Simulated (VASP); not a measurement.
Input of a VASP 6.6.1 run:

File INCAR:

```
PREC = Accurate
ENCUT = 520
EDIFF = 1E-6
ISMEAR = -1
SIGMA = 0.05
LREAL = F
LASPH = T
NELM = 100
ALGO = Fast
ISIF = 2
LWAVE = F
LCHARG = F
GGA = PE
NBANDS = 48
```

File KPOINTS:

```
regular mesh
0
Gamma
  3 3 3
```

Contents of POSCAR:

```
TlAgI2
1.0
   -4.2253270000      4.2253270000      3.8808160000
    4.2253270000     -4.2253270000      3.8808160000
    4.2253270000      4.2253270000     -3.8808160000
I Tl Ag
4 2 2
Direct
    0.7074420466      0.1917948553      0.8715223697
    0.2154626739      0.3286421982      0.5181448678
    0.3026598302      0.8170969377      0.1308928279
    0.8223465658      0.6982571166      0.4938286433
    0.2460999771      0.2479423198     -0.0020340438
    0.7376228528      0.7618073715      0.0133687878
    0.2139818267      0.7259997131      0.4656153240
    0.7281471097      0.2304871652      0.4782365957
```

Potentials or basis: VASP PAW PBE potentials, release 64 (I, Tl_d, Ag).

Command:

```sh
$ cat potpaw_PBE.64/I/POTCAR potpaw_PBE.64/Tl_d/POTCAR potpaw_PBE.64/Ag/POTCAR > POTCAR
$ mpirun -np 1 vasp_std > vasp.out
```

**Question.** Estimate the largest force.

**Answer.** 0.538 eV/Å.

**Question.** Estimate the pressure.

**Answer.** 0.1 GPa.

Forces in eV/Å, atoms in the order of the input:
```
I   -0.136 -0.285 -0.106
I    0.267 -0.459 -0.089
I   -0.015  0.120  0.129
I   -0.122  0.270 -0.299
Tl  -0.014  0.009  0.014
Tl  -0.047 -0.004  0.079
Ag  -0.046  0.233  0.030
Ag   0.114  0.116  0.241
```

Time and hardware: the PBE single point behind this (8 atoms in its input) took 2.1 min of wall time on one MPI rank of Intel Xeon 6975P-C (Granite Rapids). The host was shared with other jobs.
